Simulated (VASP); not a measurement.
Here is a VASP 6.6.1 calculation.

INCAR

```
PREC = Accurate ; ENCUT = 520
EDIFF = 1E-7 ; ISMEAR = 0
SIGMA = 0.05 ; LREAL = F
LASPH = T ; NELM = 60
ALGO = Normal ; ISIF = 2
LWAVE = F ; LCHARG = T
LDIPOL = T ; IDIPOL = 3
DIPOL = 0.5 0.5 0.500 ; GGA = PE
LELF = T ; LVHAR = T
LVACPOTAV = T
```

KPOINTS

```
regular mesh
0
Gamma
  9 9 1
```

Contents of POSCAR:

```
MoWSe4
1.0
    3.3192344970      0.0000000000      0.0000000000
    1.6591574455      2.8748068139      0.0000000000
    0.0000000000      0.0000000000     47.9259911599
Se W Mo
8 2 2
Direct
    0.6669337952      0.6669337952      0.1564912862
    0.6669939851      0.6669939851      0.2258644702
    0.3352893796      0.3352893796      0.2994593058
    0.3353044783      0.3353044783      0.3684682240
    0.6678221349      0.6678221349      0.6315317760
    0.6678823248      0.6678823248      0.7009049600
    0.3361777193      0.3361777193      0.7744997956
    0.3361928180      0.3361928180      0.8435087138
    0.3335563235      0.3335563235      0.1911689332
    0.3344446631      0.3344446631      0.6662094230
    0.6686148060      0.6686148060      0.3339862414
    0.6695031457      0.6695031457      0.8090267312
```

Potentials or basis: VASP PAW PBE potentials, release 64 (Se, W_sv, Mo_sv).

Command:

```sh
$ cat potpaw_PBE.64/Se/POTCAR potpaw_PBE.64/W_sv/POTCAR potpaw_PBE.64/Mo_sv/POTCAR > POTCAR
$ mpirun -np 1 vasp_std > vasp.out
```

Problem. Predict the ionisation potential of the upper face.

Solution. 5.15 eV.

Problem. Estimate the largest force.

Solution. 0.334 eV/Å.

Problem. What does it give for the band gap on the k mesh?

Solution. 1.20 eV, direct.

Forces in eV/Å, atoms in the order of the input:
```
Se  -0.002 -0.001 -0.334
Se  -0.004 -0.002  0.298
Se  -0.001 -0.001 -0.248
Se  -0.002 -0.001  0.302
Se  -0.002 -0.001 -0.334
Se  -0.004 -0.002  0.298
Se  -0.001 -0.001 -0.248
Se  -0.002 -0.001  0.302
W    0.006  0.003 -0.007
W    0.006  0.003 -0.007
Mo   0.002  0.001 -0.011
Mo   0.002  0.001 -0.011
```

Caveat: spin-orbit coupling is left out, which moves the levels of the heavy elements.

Time and hardware: the VASP run behind this took 26 min (wall time) on one MPI rank of Intel Xeon Platinum 8375C (Ice Lake). The host was shared, so the time is rough.
